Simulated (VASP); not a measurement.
# GaAsO4 (P3_121) in VASP: electric field gradients with r2SCAN

Aim: the electric field gradients of GaAsO4 with r2SCAN.

Program: VASP 6.6.1. These are calculated values, not measurements. Logs are shortened: lines on timing, memory, paths and dates and some standing lists are left out, and cuts for length are marked.

### 1 The cell of the first run

The structure is trigonal, space group P3_121 (No. 152). Conventional cell: a = 4.986 Å, b = 4.986 Å, c = 11.463 Å, α = 90.00°, β = 90.00°, γ = 120.00°. Within 2.4 Å of Ga (site symmetry 2) lie 4 O at 1.85 to 1.86 Å. Within 2.3 Å of As (site symmetry 2) lie 4 O at 1.70 to 1.71 Å. Within 2.3 Å of O (site symmetry 1) lie 1 As at 1.70 Å and 1 Ga at 1.86 Å. Within 2.3 Å of O (site symmetry 1) lie 1 As at 1.71 Å and 1 Ga at 1.85 Å.

### 2 Electric field gradients, r2SCAN

Input file POSCAR:

```
GaAsO4
1.0
    4.9859028902      0.0000000000      0.0000000000
   -2.4929514451      4.3179185637      0.0000000000
    0.0000000000      0.0000000000     11.4626594100
Ga As O
3 3 12
Direct
    0.4480758031      0.0000000000      0.3333333333
    0.0000000000      0.4480758031      0.6666666667
    0.5519241969      0.5519241969      0.0000000000
    0.4459629451      0.0000000000      0.8333333333
    0.0000000000      0.4459629451      0.1666666667
    0.5540370549      0.5540370549      0.5000000000
    0.3004672930      0.3914239215      0.1303963640
    0.6085760785      0.9090433715      0.4637296973
    0.0909566285      0.6995327070      0.7970630306
    0.9090433715      0.6085760785      0.5362703027
    0.6995327070      0.0909566285      0.2029369694
    0.3914239215      0.3004672930      0.8696036360
    0.3922829391      0.3223954843      0.3810505952
    0.6776045157      0.0698874548      0.7143839286
    0.9301125452      0.6077170609      0.0477172619
    0.0698874548      0.6776045157      0.2856160714
    0.6077170609      0.9301125452      0.9522827381
    0.3223954843      0.3922829391      0.6189494048
```

Input file INCAR.step1:

```
SYSTEM = GaAsO4
ALGO     = Normal         ! electronic algorithm
EDIFF    = 1E-5           ! SCF threshold, eV
ENCUT    = 580            ! plane-wave cutoff, eV
GGA      = PE             ! functional
GGA_COMPAT= .FALSE.      
ISMEAR   = -1             ! smearing method
LASPH    = .TRUE.         ! aspherical terms in the spheres
LCHARG   = .FALSE.        ! write CHGCAR
LREAL    = Auto         
LWAVE    = .TRUE.         ! write WAVECAR
NBANDS   = 93             ! bands
NELM     = 120            ! most SCF steps
PREC     = Accurate       ! precision mode
SIGMA    = 0.02           ! smearing width, eV
```

Input file INCAR.step2:

```
SYSTEM = GaAsO4
ALGO     = Normal         ! electronic algorithm
EDIFF    = 1E-7           ! SCF threshold, eV
ENCUT    = 580            ! plane-wave cutoff, eV
GGA_COMPAT= .FALSE.      
ISIF     = 2              ! what is computed and relaxed
ISMEAR   = -1             ! smearing method
ISTART   = 1            
LASPH    = .TRUE.         ! aspherical terms in the spheres
LCHARG   = .FALSE.        ! write CHGCAR
LEFG     = .TRUE.       
LMIXTAU  = .TRUE.       
LREAL    = Auto         
LWAVE    = .FALSE.        ! write WAVECAR
METAGGA  = R2SCAN         ! meta-GGA
NBANDS   = 93             ! bands
NELM     = 120            ! most SCF steps
PREC     = Accurate       ! precision mode
SIGMA    = 0.02           ! smearing width, eV
```

Input file KPOINTS:

```
k-points
0
G
  5 5 2
  0 0 0
```

Potentials or basis: VASP PAW PBE potentials, release 64 (Ga_d, As_d, O).

Launch:

```bash
$ cat potpaw_PBE.64/Ga_d/POTCAR potpaw_PBE.64/As_d/POTCAR potpaw_PBE.64/O/POTCAR > POTCAR
$ cp INCAR.step1 INCAR
$ mpirun -np 1 vasp_std > vasp.out
$ cp INCAR.step2 INCAR
$ mpirun -np 1 vasp_std > vasp.out
```

OUTCAR:

```text
SYSTEM = GaAsO4
   EDIFF = 1E-7
   ENCUT = 580
   ISIF = 2
   ISMEAR = -1
   ISTART = 1
   LASPH = .TRUE.
   LREAL = Auto
   METAGGA = R2SCAN
   NELM = 120
   PREC = Accurate

 ion  position               nearest neighbor table
   1  0.448  0.000  0.333-  16 1.85  13 1.85  11 1.86   8 1.86
   2  0.000  0.448  0.667-  14 1.85  18 1.85   9 1.86  10 1.86
   3  0.552  0.552  0.000-  17 1.85  15 1.85  12 1.86   7 1.86
   4  0.446  0.000  0.833-   9 1.70  12 1.70  14 1.71  17 1.71
   5  0.000  0.446  0.167-  11 1.70   7 1.70  16 1.71  15 1.71
   6  0.554  0.554  0.500-   8 1.70  10 1.70  13 1.71  18 1.71
   7  0.300  0.391  0.130-   5 1.70   3 1.86
   8  0.609  0.909  0.464-   6 1.70   1 1.86
   9  0.091  0.700  0.797-   4 1.70   2 1.86
  10  0.909  0.609  0.536-   6 1.70   2 1.86
  11  0.700  0.091  0.203-   5 1.70   1 1.86
  12  0.391  0.300  0.870-   4 1.70   3 1.86
  13  0.392  0.322  0.381-   6 1.71   1 1.85
  14  0.678  0.070  0.714-   4 1.71   2 1.85
  15  0.930  0.608  0.048-   5 1.71   3 1.85
  16  0.070  0.678  0.286-   5 1.71   1 1.85
  17  0.608  0.930  0.952-   4 1.71   3 1.85
  18  0.322  0.392  0.619-   6 1.71   2 1.85

  LATTYP: Found a hexagonal cell.
 ALAT       =     4.9859028902
 C/A-ratio  =     2.2990137719

  Lattice vectors:

 A1 = (   4.9859028902,   0.0000000000,   0.0000000000)
 A2 = (  -2.4929514451,   4.3179185637,   0.0000000000)
 A3 = (   0.0000000000,   0.0000000000,  11.4626594100)

Analysis of symmetry for initial positions (statically):
=====================================================================
 Subroutine PRICEL returns:
 Original cell was already a primitive cell.

 Routine SETGRP: Setting up the symmetry group for a
 hexagonal supercell.

 Subroutine GETGRP returns: Found  6 space group operations
 (whereof  2 operations were pure point group operations)
 out of a pool of 24 trial point group operations.

The static configuration has the point symmetry C_2 .
 The point group associated with its full space group is D_3 .

Analysis of symmetry for dynamics (positions and initial velocities):
=====================================================================
 Subroutine PRICEL returns:
 Original cell was already a primitive cell.

 Routine SETGRP: Setting up the symmetry group for a
 hexagonal supercell.

 Subroutine GETGRP returns: Found  6 space group operations
 (whereof  2 operations were pure point group operations)
 out of a pool of 24 trial point group operations.

The dynamic configuration has the point symmetry C_2 .
 The point group associated with its full space group is D_3 .

 Subroutine INISYM returns: Found  6 space group operations
 (whereof  2 operations are pure point group operations),
 and found     1 'primitive' translations

----------------------------------------------------------------------------------------

                                     Primitive cell

  volume of cell :     246.7764

  direct lattice vectors                    reciprocal lattice vectors
     4.985902890  0.000000000  0.000000000     0.200565479  0.115796533  0.000000000
    -2.492951445  4.317918564  0.000000000     0.000000000  0.231593066  0.000000000
     0.000000000  0.000000000 11.462659410     0.000000000  0.000000000  0.087239790

  length of vectors
     4.985902890  4.985902890 11.462659410     0.231593066  0.231593066  0.087239790

  position of ions in fractional coordinates (direct lattice)
     0.448075803  0.000000000  0.333333333
     0.000000000  0.448075803  0.666666667
     0.551924197  0.551924197  0.000000000
     0.445962945  0.000000000  0.833333333
     0.000000000  0.445962945  0.166666667
     0.554037055  0.554037055  0.500000000
[... 10 lines left out ...]
     0.607717061  0.930112545  0.952282738
     0.322395484  0.392282939  0.618949405

  ion indices of the primitive-cell ions
   primitive index   ion index
                 1           1
                 2           2
                 3           3
                 4           4
                 5           5
                 6           6
[... 10 lines left out ...]
                17          17
                18          18

[... 56 lines left out ...]
   EDIFF  = 0.1E-06   stopping-criterion for ELM
   LREAL  =      T    real-space projection
   EDIFFG = 0.1E-05   stopping-criterion for IOM
   NSW    =      0    number of steps for IOM
   IBRION =     -1    ionic relax: 0-MD 1-quasi-New 2-CG
   NFREE  =      0    steps in history (QN), initial steepest desc. (CG)
   ISIF   =      2    stress and relaxation
   ISYM   =      2    0-nonsym 1-usesym 2-fastsym
   POTIM  = 0.5000    time-step for ionic-motion
   TEBEG  =    0.0;   TEEND  =   0.0 temperature during run
   PSTRESS=    0.0 pullay stress
   NELECT =     156.0000    total number of electrons
   NUPDOWN=      -1.0000    fix difference up-down
   EMIN   =  10.00;   EMAX   =-10.00  energy-range for DOS
   EFERMI =   0.00;   METHOD = LEGACY
   ISMEAR =    -1;   SIGMA  =   0.02  broadening in eV -4-tet -1-fermi 0-gaus
   EFERMI_NEDOS =   21; number of points for ismear=-14 and -15
   IALGO  =     38    algorithm
   IMIX   =      4    mixing-type and parameters
     AMIX     =   0.40;   BMIX     =  1.00
     AMIX_MAG =   1.60;   BMIX_MAG =  1.00
  volume/ion in A,a.u.               =      13.71        92.52
  Fermi-wavevector in a.u.,A,eV,Ry     =   1.405018  2.655099 26.858920  1.974075
  Thomas-Fermi vector in A             =   2.527521
   LORBIT       =      0    0 simple, 1 ext, 2 COOP (PROOUT), +10 PAW based schemes
   METAGGA = R2SCAN    functional components
   LHFCALC =     F    Hartree Fock is set to
   AEXX    =    0.0000 exact exchange contribution
   IVDW    =     0    specifies the selected vdW correction
   LEPSILON=     F    determine dielectric tensor
   LRPA    =     F    only Hartree local field effects (RPA)
 non-spin polarized calculation
  energy-cutoff  :      580.00
  volume of cell :      246.78
 maximum number of plane-waves:      7844
 NGX is ok and might be reduce to    40
   NGX = 19   NGY = 19   NGZ = 45

 number of electron     155.9999988 magnetization

 Free energy of the ion-electron system (eV)
  ---------------------------------------------------
  ext. energy  EPLUGINS =         0.00000000
  ---------------------------------------------------
  free energy    TOTEN  =      -179.61247796 eV

  energy without entropy =     -179.61247796  energy(sigma->0) =     -179.61247796

 E-fermi :  -0.0411     XC(G=0): -10.4531

 val. band max:       -0.6022250472   @ k =   0.4000   0.2000   0.0000
 cond. band min:       3.1852701059   @ k =   0.0000   0.0000   0.0000
 fundamental gap:      3.7874951531
 Fermi energy:        -0.0411196029

 k-point     1 :       0.0000    0.0000    0.0000
  band No.  band energies     occupation
      1     -36.6208      2.00000
      2     -36.6208      2.00000
      3     -36.6208      2.00000
      4     -36.6086      2.00000
      5     -36.6086      2.00000
      6     -36.6086      2.00000
[... 919 lines left out ...]
     89       9.1628      0.00000
     90       9.2011      0.00000
 [bands above 90 left out]

------------------------ aborting loop because EDIFF is reached ----------------------------------------

  FORCE on cell =-STRESS in cart. coord.  units (eV):
  Direction    XX          YY          ZZ          XY          YZ          ZX
  --------------------------------------------------------------------------------------
  -------------------------------------------------------------------------------------
  Total       -4.9317249     -4.9317249     -4.9495671      0.0000000      0.0000000     -0.0000000
  in kB      -32.0188535    -32.0188535    -32.1346922      0.0000000      0.0000000     -0.0000000
  external PRESSURE =     -32.0574664 kB  Pullay stress =       0.0000000 kB

 VOLUME and BASIS-vectors are now :
 -----------------------------------------------------------------------------
  energy-cutoff  :      580.00
  volume of cell :      246.78
      direct lattice vectors                 reciprocal lattice vectors
     4.985902890  0.000000000  0.000000000     0.200565479  0.115796533  0.000000000
    -2.492951445  4.317918564  0.000000000     0.000000000  0.231593066  0.000000000
     0.000000000  0.000000000 11.462659410     0.000000000  0.000000000  0.087239790

 POSITION                                       TOTAL-FORCE (eV/Angst)
 -----------------------------------------------------------------------------------
      2.23406      0.00000      3.82089        -0.052681      0.000000      0.000000
     -1.11703      1.93475      7.64177         0.026340     -0.045623      0.000000
      1.37592      2.38316      0.00000         0.026340      0.045623      0.000000
      2.22353      0.00000      9.55222        -0.078279      0.000000      0.000000
     -1.11176      1.92563      1.91044         0.039140     -0.067792      0.000000
      1.38119      2.39229      5.73133         0.039140      0.067792      0.000000
[... 10 lines left out ...]
      0.71129      4.01615     10.91569        -0.259339     -0.117010     -0.386582
      0.62949      1.69385      7.09481         0.028336      0.283099     -0.386582
 -----------------------------------------------------------------------------------
    total drift:                               -0.000008     -0.000011      0.000001

  FREE ENERGIE OF THE ION-ELECTRON SYSTEM (eV)
  ---------------------------------------------------
  free  energy   TOTEN  =      -179.6124779570 eV

  energy  without entropy=     -179.6124779570  energy(sigma->0) =     -179.61247796

 Electric field gradients (V/A^2)
---------------------------------------------------------------------
 ion       V_xx      V_yy      V_zz      V_xy      V_xz      V_yz
---------------------------------------------------------------------
   1      14.860     1.207   -16.067    -0.004     0.000    -9.541
   2       4.623    11.444   -16.067    -5.914     8.262     4.770
   3       4.624    11.444   -16.068     5.907    -8.262     4.770
   4       5.835    -1.336    -4.499     0.002     0.000    -7.308
   5       0.455     4.044    -4.499    -3.104     6.329     3.654
   6       0.455     4.045    -4.499     3.109    -6.329     3.654
[... 10 lines left out ...]
  17     -27.900   -12.698    40.598   -40.484   109.392   -38.131
  18      18.562   -59.159    40.597    13.660   -87.718   -75.671
---------------------------------------------------------------------

 Electric field gradients after diagonalization (V/A^2)
 (convention: |V_zz| > |V_xx| > |V_yy|)
----------------------------------------------------------------------
 ion       V_xx      V_yy      V_zz     asymmetry (V_yy - V_xx)/ V_zz
----------------------------------------------------------------------
   1      14.860     5.439   -20.299       0.464
   2      14.860     5.439   -20.299       0.464
   3      14.854     5.445   -20.299       0.464
   4       5.835     4.560   -10.395       0.123
   5       5.835     4.560   -10.395       0.123
   6       5.839     4.557   -10.397       0.123
[... 10 lines left out ...]
  17    -109.483   -31.069   140.552       0.558
  18    -109.482   -31.070   140.552       0.558
----------------------------------------------------------------------

           NMR quadrupolar parameters

 Cq : quadrupolar parameter    Cq=e*Q*V_zz/h
 eta: asymmetry parameters     (V_yy - V_xx)/ V_zz
 Q  : nuclear electric quadrupole moment in mb (millibarn)
----------------------------------------------------------------------
 ion       Cq(MHz)       eta       Q (mb)
----------------------------------------------------------------------
   1      -0.049       0.464       1.000
   2      -0.049       0.464       1.000
   3      -0.049       0.464       1.000
   4      -0.025       0.123       1.000
   5      -0.025       0.123       1.000
   6      -0.025       0.123       1.000
[... 10 lines left out ...]
  17       0.340       0.558       1.000
  18       0.340       0.558       1.000
----------------------------------------------------------------------
```

It took 11 min on 1 thread of Intel Xeon 6975P-C (Granite Rapids), shared host; peak memory 0.5 GiB.

What came out:

```yaml
Free_energy: -179.6125 eV
Pressure: -3.2 GPa
Largest_force: 0.480 eV/Å
Band_gap_on_the_k_mesh: 3.79 eV (least direct gap 3.84 eV)
Largest_electric_field_gradient_by_atom: Ga -20.3; As -10.4; O +140.7, +140.6 (each value once) V/Å²
```

Forces on the atoms (eV/Å):
```
Ga  -0.053  0.000  0.000
Ga   0.026 -0.046  0.000
Ga   0.026  0.046  0.000
As  -0.078  0.000  0.000
As   0.039 -0.068  0.000
As   0.039  0.068  0.000
O   -0.410  0.192 -0.066
O    0.038 -0.451 -0.066
O    0.372  0.259 -0.066
O   -0.410 -0.192  0.066
O    0.038  0.451  0.066
O    0.372 -0.259  0.066
O    0.231  0.166  0.387
O   -0.259  0.117  0.387
O    0.028 -0.283  0.387
O    0.231 -0.166 -0.387
O   -0.259 -0.117 -0.387
O    0.028  0.283 -0.387
```

Electric field gradients, principal values (V/Å²):
| atom | least | middle | greatest (by size) |
| --- | --- | --- | --- |
| 1 Ga | 5.439 | 14.860 | -20.299 |
| 2 Ga | 5.439 | 14.860 | -20.299 |
| 3 Ga | 5.445 | 14.854 | -20.299 |
| 4 As | 4.560 | 5.835 | -10.395 |
| 5 As | 4.560 | 5.835 | -10.395 |
| 6 As | 4.557 | 5.839 | -10.397 |
| 7 O | -36.101 | -104.614 | 140.715 |
| 8 O | -36.100 | -104.614 | 140.715 |
| 9 O | -36.101 | -104.615 | 140.717 |
| 10 O | -36.100 | -104.614 | 140.715 |
| 11 O | -36.101 | -104.615 | 140.717 |
| 12 O | -36.101 | -104.614 | 140.715 |
| 13 O | -31.070 | -109.482 | 140.552 |
| 14 O | -31.069 | -109.483 | 140.552 |
| 15 O | -31.069 | -109.483 | 140.552 |
| 16 O | -31.069 | -109.483 | 140.552 |
| 17 O | -31.069 | -109.483 | 140.552 |
| 18 O | -31.070 | -109.482 | 140.552 |

Caveat: the cell stands under tension; without QUAD_EFG the Cq values of the log hold for a quadrupole moment of 1 mb, not for the nuclei; the PAW data sets were made with another functional, which shifts forces and pressure a little; an odd mesh through Γ misses points on the zone boundary, where band edges can lie.
